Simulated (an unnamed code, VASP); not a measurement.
# HgF2 in two plane-wave programs

Wanted: the spread between two codes on one cell, functional and k mesh.

Calculated with the unnamed code; plane waves, with VASP 6.6.1 beside it; relaxation of cell and atoms at r2SCAN and relaxation of cell and atoms at r2SCAN with rVV10.

The database entry behind the starting cell differs from later determinations by our own check (an entry of 1933 in kX units), so it need not match the best structure at ambient conditions.

### 1. Set-up

It takes space group Fm-3m (No. 225, cubic). Conventional cell: a = 5.595 Å, b = 5.595 Å, c = 5.595 Å, α = 90.00°, β = 90.00°, γ = 90.00°. Hg has 8 F at 2.42 Å nearest. Nearest to F lie 4 Hg at 2.42 Å. Farther neighbours and most contacts between anions are not listed.

### 2. The unnamed code: relaxation of cell and atoms, r2SCAN

The unnamed code runs on its default PAW (the set named soft_2) files.

The relaxed volume is the usual yardstick between codes: its relative difference is about their pressure difference at one cell divided by the bulk modulus.

input.yaml reads:

```yaml
crystal:
  lattice:
    - [0.0, 2.7974275263, 2.7974275263]
    - [2.7974275263, 0.0, 2.7974275263]
    - [2.7974275263, 2.7974275263, 0.0]
  atoms:
    - { symbol: Hg, position: [0.0, 0.0, 0.0] }
    - { symbol: F, position: [0.75, 0.75, 0.75] }
    - { symbol: F, position: [0.25, 0.25, 0.25] }
hamiltonian:
  xc: r2scan
  pseudopotentials: { kind: paw }
kpoints:
  mp_grid: { grid: [6, 6, 6] }
scf:
  occupations: { method: gaussian, width: 0.03 }
relax:
  f_tol: 0.01
  max_steps: 60
  cell: { stress_tol: 0.05 }
output:
  forces: true
  stress: true
  write_density: true
  write_potential: true
  elf: true
  volumetric_format: npy
```

Command:

```sh
$ dft run input.yaml --threads 4 --pin off --max-ram 9216MiB --backend cpu --events-out ev --progress --plain --runs-dir out
```

Numbers of over 12 decimals in the logs are rounded to 6 here.

What it wrote:

```text
Engine: dft, aarch64-unknown-linux-gnu
Pseudopotentials: kind: paw
Pseudopotential: Hg, paw, valence charge 20, recommended cutoff 500 eV (meta_gga), Hg.paw
Pseudopotential: F, paw, valence charge 7, recommended cutoff 500 eV (meta_gga), F.paw
Functional definition: r2SCAN
  parameter k0 = 0.174
  parameter k1 = 0.065
  parameter a1 = 4.9479
  exchange = r2scan_x(k0 = k0, k1 = k1, a1 = a1)
  correlation = r2scan_c
Crystal: 3 atoms, lattice volume = 43.783 Å³
Basis set: ecut = 500 eV, 1139 PW (Γ), exchange–correlation on 120×120×120 points (64 copies of the dense FFT grid, shifted against one another)
Bands: 21, of which v1, the nominal top of the filled ones, is band 17 counted from 1 (16 counted from 0)
Symmetry: 48 space group operations
Space group: Fm-3m (ITA 225), of the structure as read, at distance tolerance 3.5e-5 Å
k-points: 16 of 216
Non-local potential: Hg, projectors of the file, l = 0: 3, l = 1: 2, l = 2: 2, l = 3: 1
Non-local potential: F, projectors of the file, l = 0: 2, l = 1: 2, l = 2: 1
PAW form: soft (Blöchl's): semilocal exchange-correlation on the pseudo side does not see the compensation charge
PAW frozen core: Hg, regenerated for the run's functional (the file was generated under x = pbe(κ = 0.804, μ = 0.219515), c = pbe(β = 0.066725))
PAW frozen core: F, regenerated for the run's functional (the file was generated under x = pbe(κ = 0.804, μ = 0.219515), c = pbe(β = 0.066725))
PAW one-centre angular grid: Hg, 590 points (default); XC on 160 Gauss nodes
PAW one-centre angular grid: F, 302 points (default); XC on 160 Gauss nodes
Initial density: superposition of atomic densities (neutral atoms: chi_scale 0, normalization atom), corrected by the library's trained network
Initial wavefunctions: pseudopotential atomic-orbital guess
Functional: x = r2scan, c = r2scan; τ floored in thin density (d = 2e-4 eV/Å³)
SCF iter   1: F=—  HF=-15446.345514 eV  |F-HF|=—  |Δ(HF+E_count)|=         —  Δρ=1.30e-2  dr2=5.44e-2  dr2_τ=1.16e-1  ethr=1.77e-3  ⟨swp⟩=5.5  Hψ=1430  notcnv=0
preconditioner: auto → none  [insulator: Δε(μ)=1.607 eV  Ē_g=15.824 eV  σ=0.030 eV  W_gap=1.00  n_scr=14 (ndim 8)  ℏωp=28.6 eV  f_vac=0.138  D(μ)=0.00/eV (n_scr^D=0)  ε∞_Penn≈4.3]
SCF iter   2: F=—  HF=-15446.366789 eV  |F-HF|=—  |Δ(HF+E_count)|=   2.13e-2  Δρ=7.90e-3  dr2=9.80e-3  dr2_τ=2.80e-3  ethr=1.60e-4  ⟨swp⟩=2.1  Hψ=738  notcnv=0
SCF iter   3: F=—  HF=-15446.365204 eV  |F-HF|=—  |Δ(HF+E_count)|=   1.59e-3  Δρ=2.92e-3  dr2=1.71e-3  dr2_τ=4.16e-4  ethr=2.88e-5  ⟨swp⟩=2.0  Hψ=602  notcnv=0
SCF iter   4: F=—  HF=-15446.365121 eV  |F-HF|=—  |Δ(HF+E_count)|=   8.24e-5  Δρ=1.02e-3  dr2=1.96e-4  dr2_τ=3.92e-5  ethr=5.02e-6  ⟨swp⟩=1.8  Hψ=380  notcnv=0
SCF iter   5: F=—  HF=-15446.365106 eV  |F-HF|=—  |Δ(HF+E_count)|=   1.56e-5  Δρ=1.49e-4  dr2=3.97e-6  dr2_τ=9.70e-7  ethr=5.77e-7  ⟨swp⟩=3.0  Hψ=639  notcnv=0
SCF iter   6: F=—  HF=-15446.365108 eV  |F-HF|=—  |Δ(HF+E_count)|=   1.86e-6  Δρ=2.97e-5  dr2=3.14e-7  dr2_τ=3.07e-8  ethr=1.17e-8  ⟨swp⟩=2.7  Hψ=576  notcnv=0
SCF iter   7: F=-15446.365108 eV  HF=-15446.365108 eV  |F-HF|=1.16e-9  |Δ(HF+E_count)|=   3.46e-8  Δρ=3.03e-6  dr2=2.84e-9  dr2_τ=2.13e-10  ethr=2.94e-10  ⟨swp⟩=7.1  Hψ=1849  notcnv=0
SCF 1 converged in 7 iterations: F = -15446.365108 eV  dr2 = 2.84e-9
  greatest PAW one-centre occupation: 1.002 electrons in one spin orbital (limit 2), on the Hg atom at site 0 (counted from 0), in its partial waves of l = 1
relax step   1: F+E_penalty+E_count = -15446.36510765 eV  Δ(F+E_penalty+E_count) = +0.000e0 eV  max|allowed force component| = 7.324e-18 eV/Å  Δτ_max = 0.0000 Å  P = -2.539 GPa  Ω = 43.783 Å³  (7 SCF iters, dr2 threshold 1.00e-7 eV, accepted)
[...]
relax step   2: F+E_penalty+E_count = -15446.37486308 eV  Δ(F+E_penalty+E_count) = -9.755e-3 eV  max|allowed force component| = 2.698e-17 eV/Å  Δτ_max = 0.0000 Å  P = +0.727 GPa  Ω = 42.377 Å³  energy of the carried Pulay correction = +1.334e-3 eV  (7 SCF iters, dr2 threshold 3.00e-7 eV, accepted)
[...]
relax step   3: F+E_penalty+E_count = -15446.37521865 eV  Δ(F+E_penalty+E_count) = -3.556e-4 eV  max|allowed force component| = 2.621e-17 eV/Å  Δτ_max = 0.0000 Å  P = -0.038 GPa  Ω = 42.682 Å³  energy of the carried Pulay correction = +1.038e-3 eV  (6 SCF iters, dr2 threshold 3.00e-7 eV, accepted)
[...]
relax step   4: F+E_penalty+E_count = -15446.37408958 eV  Δ(F+E_penalty+E_count) = +1.129e-3 eV  max|allowed force component| = 2.930e-17 eV/Å  Δτ_max = 0.0000 Å  P = -0.018 GPa  Ω = 42.682 Å³  stress off target by 1.79e-2 GPa  SCF on the basis re-selected at this cell (its energy is not comparable with the rows above)  (6 SCF iters)
basis re-selected at this cell: Δ(F+E_penalty+E_count) = +1.129e-3 eV, ΔP = +0.020 GPa vs the last step (what re-selecting the basis moved, of the pressure what is left beyond the Pulay correction that the steps carried, after the strain that the cell walked since its last selection, with what the two solves' SCF thresholds leave and, on support functions, any second-order correction that the steps lacked; it is no m [...]
SCF converged after 6 iterations
Free energy (F): -15446.374090 eV
Harris-Foulkes:  -15446.374090 eV  (|F-HF|=5.46e-12)
Internal energy: -15446.374090 eV  (E = F + TS)
E sigma→0 (E₀):  -15446.374090 eV
Fermi energy:    7.108392 eV
--- Per-component energies (eV) ---
  E_band       = -523.058958
  E_kinetic    = 1015.871849
  E_local      = -3836.799198  (includes V_loc(G=0)·N_el)
  E_nonlocal   = 225.673840
  E_hartree    = 1575.143748
  E_xc         = -363.355348
  E_vxc        = -515.977794  (∫ρ·V_xc dr)
  E_paw        = -10377.972503  (= ΣΔE_a)
  E_vpaw       = -597.898300  (= ΣTr[D̂ρ^β])
  E_aug_tail   = 0.002283  (compensation charges beyond the density's cutoff)
  E_vtau       = 35.780898  (kinetic-family band-sum trace: ∫τ·v_τ [+ j·A + Jᵃ·Aᵃ] dr)
  E_ewald      = -3684.727052
  E_core_change = -0.211711  (= ΣΔE_core)
  E_smearing   = -0.000000  (= −TS)
  E_closure    = 0.000000  (closes the sum)
  Σ components = -15446.374090   (vs F -15446.374090, Δ=0.00e0)
--- Forces (eV/Å), atoms counted from 1 ---
  atom   1  Hg    -0.00000000     0.00000000    -0.00000000
  atom   2  F     -0.00000000     0.00000000     0.00000000
  atom   3  F      0.00000000    -0.00000000    -0.00000000
  max |Σ_I F_I| component: 9.25e-18 eV/Å
--- Stress (GPa, compression-positive) ---
       -0.017948      -0.000000       0.000000
       -0.000000      -0.017948      -0.000000
       -0.000000      -0.000000      -0.017948
  P = ⅓ Tr σ = -0.0179 GPa (-0.179 kbar)
--- Band table (eV; the first three rows and the last of 16) ---
  k-point 0: bands = [... 13 lower, 4.8905, 6.3599, 6.3599, 6.3599, 7.8562, 19.0481, 19.0481, 19.0481]
  k-point 1: bands = [... 13 lower, 4.8291, 5.9787, 6.2941, 6.2941, 8.8908, 17.4556, 19.4287, 19.4287]
  k-point 2: bands = [... 13 lower, 4.4875, 4.9230, 6.2502, 6.2502, 10.6350, 15.8420, 20.2727, 20.2727]
  k-point 15: bands = [... 13 lower, 4.2474, 5.2290, 5.4907, 6.2173, 12.2542, 16.8697, 17.7195, 18.9789]
--- Relaxed structure (3 steps of the walk, 3 accepted, 1 SCFs on fresh bases) ---
  F+E_penalty+E_count = -15446.37408958 eV   max|allowed force component| = 2.930e-17 eV/Å   (the final SCF, on the basis selected at the relaxed cell)
  cell:  # Å, volume = 42.6825 Å³
    - [0, 2.773787, 2.773787]
    - [2.773787, 0, 2.773787]
    - [2.773787, 2.773787, 0]
  atoms:
    - { symbol: Hg, position: [0, 0, 0] }
    - { symbol: F, position: [0.75, 0.75, 0.75] }
    - { symbol: F, position: [0.25, 0.25, 0.25] }
```

Elapsed: 3.1 s, on 4 threads of Arm Neoverse V1, shared host; peak memory 0.45 GiB.

### 3. VASP: relaxation of cell and atoms, r2SCAN

The same cell, functional, mesh and smearing now go to VASP, with its own data sets and cutoff.

Lines of VASP's logs that name or quote its potential files are left out.

INCAR reads:

```
SYSTEM = HgF2
PREC = Accurate
ENCUT = 520
EDIFF = 1E-06
NELM = 100
ISMEAR = 0
SIGMA = 0.03
LREAL = .FALSE.
ALGO = Normal
METAGGA = R2SCAN
LASPH = .TRUE.
NBANDS = 19
LORBIT = 11
LWAVE = .FALSE.
LCHARG = .FALSE.
KPAR = 4
IBRION = 2
NSW = 50
ISIF = 3
EDIFFG = -0.006
```

POSCAR reads:

```
HgF2
1.0
    0.0000000000      2.7974275263      2.7974275263
    2.7974275263      0.0000000000      2.7974275263
    2.7974275263      2.7974275263      0.0000000000
Hg F
1 2
Direct
    0.0000000000      0.0000000000      0.0000000000
    0.7500000000      0.7500000000      0.7500000000
    0.2500000000      0.2500000000      0.2500000000
```

KPOINTS reads:

```
Automatic mesh
0
Gamma
6 6 6
0 0 0
```

Potentials, in the order of the species: Hg and F (PBE family, release 64).

Command:

```sh
$ mpirun -np 4 vasp_std
```

What it wrote:

```text
[banner, memory and clock lines left out]
running    4 mpi-ranks, on    1 nodes
 distrk:  each k-point on    1 cores,    4 groups
 distr:  one band on    1 cores,    1 groups

 POSCAR found type information on POSCAR HgF
 POSCAR found :  2 types and       3 ions
|                                                                             |
|               ----> ADVICE to this user running VASP <----                  |
|                                                                             |
|     You enforced a specific xc type in the INCAR file but a different       |
|     [... a line on the potential file left out ...]
|     I HOPE YOU KNOW WHAT YOU ARE DOING!                                     |
|                                                                             |

 LDA part: xc-table for (None), standard interpolation
 POSCAR, INCAR and KPOINTS ok, starting setup
 FFT: planning ... GRIDC
 FFT: planning ... GRID_SOFT
 FFT: planning ... GRID
 WAVECAR not read
 entering main loop
       N       E                     dE             d eps       ncg     rms          rms(c)
DAV:   1     0.140193705314E+03    0.14019E+03   -0.15291E+04   632   0.137E+03
DAV:   2    -0.611187974364E+02   -0.20131E+03   -0.19389E+03   655   0.346E+02
DAV:   3    -0.705944201115E+02   -0.94756E+01   -0.94329E+01   676   0.808E+01
DAV:   4    -0.706419054504E+02   -0.47485E-01   -0.47481E-01   647   0.592E+00
DAV:   5    -0.706420548264E+02   -0.14938E-03   -0.14937E-03   700   0.322E-01    0.896E+00
DAV:   6    -0.602282362218E+02    0.10414E+02   -0.47144E+00   614   0.342E+01    0.111E+01
DAV:   7    -0.602886817904E+02   -0.60446E-01   -0.90123E-01   644   0.814E+00    0.663E+00
DAV:   8    -0.603293175987E+02   -0.40636E-01   -0.15996E-01   693   0.686E+00    0.149E+00
DAV:   9    -0.603180129604E+02    0.11305E-01   -0.65236E-02   632   0.305E+00    0.380E-01
DAV:  10    -0.603194608416E+02   -0.14479E-02   -0.11551E-02   644   0.989E-01    0.292E-01
DAV:  11    -0.603196349196E+02   -0.17408E-03   -0.25206E-03   629   0.493E-01    0.311E-01
DAV:  12    -0.603194900108E+02    0.14491E-03   -0.47436E-04   650   0.354E-01    0.286E-02
DAV:  13    -0.603194990304E+02   -0.90196E-05   -0.26711E-05   647   0.513E-02    0.173E-02
DAV:  14    -0.603194992963E+02   -0.26584E-06   -0.13062E-06   373   0.184E-02
   1 F= -.60319499E+02 E0= -.60319499E+02  d E =-.603195E+02
 curvature:   0.00 expect dE= 0.000E+00 dE for cont linesearch  0.000E+00
 trial: gam= 0.00000 g(F)=  0.408E-46 g(S)=  0.126E-01 ort = 0.000E+00 (trialstep = 0.100E+01)
 search vector abs. value=  0.126E-01
 bond charge predicted
       N       E                     dE             d eps       ncg     rms          rms(c)
DAV:   1    -0.604810098804E+02   -0.16151E+00   -0.32593E+00   635   0.193E+01    0.311E+00
DAV:   2    -0.603366950806E+02    0.14431E+00   -0.45868E-01   620   0.591E+00    0.623E-01
DAV:   3    -0.603249144959E+02    0.11781E-01   -0.25304E-02   617   0.312E+00    0.810E-01
DAV:   4    -0.603234675009E+02    0.14470E-02   -0.38426E-03   632   0.791E-01    0.677E-01
DAV:   5    -0.603230241740E+02    0.44333E-03   -0.10887E-03   608   0.346E-01    0.797E-02
DAV:   6    -0.603229147944E+02    0.10938E-03   -0.22983E-04   761   0.318E-01    0.235E-02
DAV:   7    -0.603229157407E+02   -0.94628E-06   -0.69642E-05   635   0.115E-01    0.154E-02
DAV:   8    -0.603229157067E+02    0.34058E-07   -0.11706E-05   626   0.526E-02    0.388E-03
DAV:   9    -0.603229156628E+02    0.43861E-07   -0.33417E-07   322   0.679E-03
   2 F= -.60322916E+02 E0= -.60322916E+02  d E =-.341637E-02
 trial-energy change:   -0.003416  1 .order   -0.003570   -0.012606    0.005466
 step:   0.6866(harm=  0.6976)  dis= 0.00000  next Energy=   -60.323777 (dE=-0.428E-02)
 bond charge predicted
       N       E                     dE             d eps       ncg     rms          rms(c)
DAV:   1    -0.603390974801E+02   -0.16182E-01   -0.32073E-01   635   0.604E+00    0.986E-01
DAV:   2    -0.603250923053E+02    0.14005E-01   -0.45004E-02   620   0.185E+00    0.193E-01
DAV:   3    -0.603239284400E+02    0.11639E-02   -0.24722E-03   617   0.962E-01    0.281E-01
DAV:   4    -0.603237904209E+02    0.13802E-03   -0.34303E-04   629   0.229E-01    0.231E-01
DAV:   5    -0.603237416087E+02    0.48812E-04   -0.96106E-05   608   0.933E-02    0.187E-02
DAV:   6    -0.603237326951E+02    0.89136E-05   -0.19412E-05   761   0.937E-02    0.717E-03
DAV:   7    -0.603237328924E+02   -0.19721E-06   -0.66551E-06   611   0.371E-02
   3 F= -.60323733E+02 E0= -.60323733E+02  d E =-.423360E-02
 curvature:  -0.35 expect dE=-0.171E-05 dE for cont linesearch -0.171E-05
 trial: gam=-0.01935 g(F)=  0.458E-47 g(S)=  0.491E-05 ort = 0.249E-03 (trialstep = 0.937E+00)
 search vector abs. value=  0.201E-08
 reached required accuracy - stopping structural energy minimisation
```

Hardware: 4 MPI ranks of Intel Xeon 6975P-C (Granite Rapids), shared host.

From OUTCAR (step 3):

```text
ion  position               nearest neighbor table
   1  0.000  0.000  0.000-   2 2.42   2 2.42   2 2.42   2 2.42   3 2.42   3 2.42   3 2.42   3 2.42

  LATTYP: Found a face centered cubic cell.
 ALAT       =     5.5948550526

 Subroutine GETGRP returns: Found 48 space group operations
 (whereof 48 operations were pure point group operations)

The static configuration has the point symmetry O_h .

 Found     16 irreducible k-points:

   k-points           NKPTS =     16   k-points in BZ     NKDIM =     16   number of bands    NBANDS=     19

   dimension x,y,z NGX =    30 NGY =   30 NGZ =   30
   dimension x,y,z NGXF=    60 NGYF=   60 NGZF=   60

   ENCUT  =  520.0 eV  38.22 Ry    6.18 a.u.   7.36  7.36  7.36*2*pi/ulx,y,z

   NELECT =      26.0000    total number of electrons

 k-points in reciprocal lattice and weights: Automatic mesh
   0.00000000  0.00000000  0.00000000       0.005
   0.16666667  0.00000000  0.00000000       0.037
   0.33333333  0.00000000  0.00000000       0.037
   0.50000000  0.00000000  0.00000000       0.019
   0.16666667  0.16666667  0.00000000       0.028
   0.33333333  0.16666667  0.00000000       0.111
   0.50000000  0.16666667  0.00000000       0.111
  -0.33333333  0.16666667  0.00000000       0.111
  -0.16666667  0.16666667  0.00000000       0.056
[...]
-0.33333333  0.33333333  0.16666667       0.111
  -0.33333333  0.50000000  0.16666667       0.056

 average (electrostatic) potential at core
       1 -46.5397       2 -82.5393       3 -82.5393

 E-fermi :  -1.3614

 k-point     1 :       0.0000    0.0000    0.0000
  band No.  band energies     occupation
    ...
      9      -3.0274      2.00000
     10      -3.0274      2.00000
     11      -1.5995      2.00000
     12      -1.5995      2.00000
     13      -1.5995      2.00000
     14      -0.1631      0.00000
     15      11.0433      0.00000
     16      11.0433      0.00000
     17      11.0433      0.00000
     18      14.0082      0.00000
    ...

 k-point     2 :       0.1667    0.0000    0.0000
  band No.  band energies     occupation
    ...
      9      -3.0920      2.00000
     10      -3.0920      2.00000
     11      -1.9745      2.00000
     12      -1.6628      2.00000
     13      -1.6628      2.00000
     14       0.8744      0.00000
     15       9.4569      0.00000
     16      11.4145      0.00000
     17      11.4145      0.00000
     18      16.1120      0.00000
    ...

 k-point     3 :       0.3333    0.0000    0.0000
  band No.  band energies     occupation
    ...
      9      -3.4331      2.00000
     10      -3.4331      2.00000
     11      -3.0152      2.00000
     12      -1.7044      2.00000
     13      -1.7044      2.00000
     14       2.6046      0.00000
     15       7.8578      0.00000
     16      12.2348      0.00000
     17      12.2348      0.00000
     18      17.0184      0.00000
    ...

  Total       -0.0100899     -0.0100899     -0.0100899      0.0000000      0.0000000      0.0000000
  in kB       -0.3755481     -0.3755481     -0.3755481      0.0000000      0.0000000      0.0000000
  external PRESSURE =      -0.3755481 kB  Pullay stress =       0.0000000 kB

  energy-cutoff  :      520.00
  volume of cell :       43.05
      direct lattice vectors                 reciprocal lattice vectors
     0.000000000  2.781639561  2.781639561    -0.179750104  0.179750104  0.179750104
     2.781639561  0.000000000  2.781639561     0.179750104 -0.179750104  0.179750104
     2.781639561  2.781639561  0.000000000     0.179750104  0.179750104 -0.179750104

 POSITION                                       TOTAL-FORCE (eV/Angst)
 -----------------------------------------------------------------------------------
      0.00000      0.00000      0.00000         0.000000     -0.000000      0.000000
      4.17246      4.17246      4.17246         0.000000      0.000000     -0.000000
      1.39082      1.39082      1.39082        -0.000000     -0.000000      0.000000
 -----------------------------------------------------------------------------------
    total drift:                                0.000000     -0.000000      0.000000

  FREE ENERGIE OF THE ION-ELECTRON SYSTEM (eV)
  ---------------------------------------------------
  free  energy   TOTEN  =       -60.3237328924 eV

  energy  without entropy=      -60.3237328924  energy(sigma->0) =      -60.32373289

 reached required accuracy - stopping structural energy minimisation

 total charge
# of ion       s       p       d       tot
------------------------------------------
    1        0.337   0.204   9.594  10.134
    2        1.746   4.325   0.000   6.072
    3        1.746   4.325   0.000   6.072
--------------------------------------------------
tot          3.829   8.854   9.594  22.277

[... 3 further parts left out ...]
```

CONTCAR:

```
HgF2
   1.00000000000000
     0.0000000000000000    2.7816395611816396    2.7816395611816396
     2.7816395611816396    0.0000000000000000    2.7816395611816396
     2.7816395611816396    2.7816395611816396    0.0000000000000000
  Hg              F
     1     2
Direct
     0.0000000000000000    0.0000000000000000    0.0000000000000000
     0.7500000000000000    0.7500000000000000    0.7500000000000000
     0.2500000000000000    0.2500000000000000    0.2500000000000000
```

### 4. Side by side

Known differences besides the PAW data sets themselves: VASP keeps PBE cores, the unnamed code makes them for the functional; both relaxations stop at a tolerance, which leaves soft axes loose, and VASP keeps its plane-wave basis; the data sets hold 34 valence electrons in the unnamed code (default PAW (the set named soft_2) files) and 26 in VASP; the cutoff is 500 eV in the unnamed code and 520 eV in VASP; the unnamed code adds a Pulay correction to the stress that steers its cell, VASP none. Total energies have different zeros and are not compared.

Both answers:

```tsv
quantity	unnamed code	VASP	difference
volume (Å³)	42.68	43.05	-0.84 %
edge a after relaxation, in the typed setting (Å)	3.923	3.934	-0.28 %
```

The walks stopped with -0.02 GPa left in the unnamed code and -0.04 GPa in VASP; each walk ends within a tolerance, so the volume difference is uncertain by about these residues over the bulk modulus, most in soft cells.

(Continued in part 2 of 2.)

[Lines on the potential files, build, host, timing and source positions are cut from VASP's logs without a mark.]

[Logs are printed without paths, hosts, clocks, repeated set-up lines and the standing remarks that a program may print on its own settings, such as how far it seeks lower states.]

[Hosts, paths, dates, database ids (printed as entryN), source tags and the programs' standing remarks are cut or masked in the printed files.]
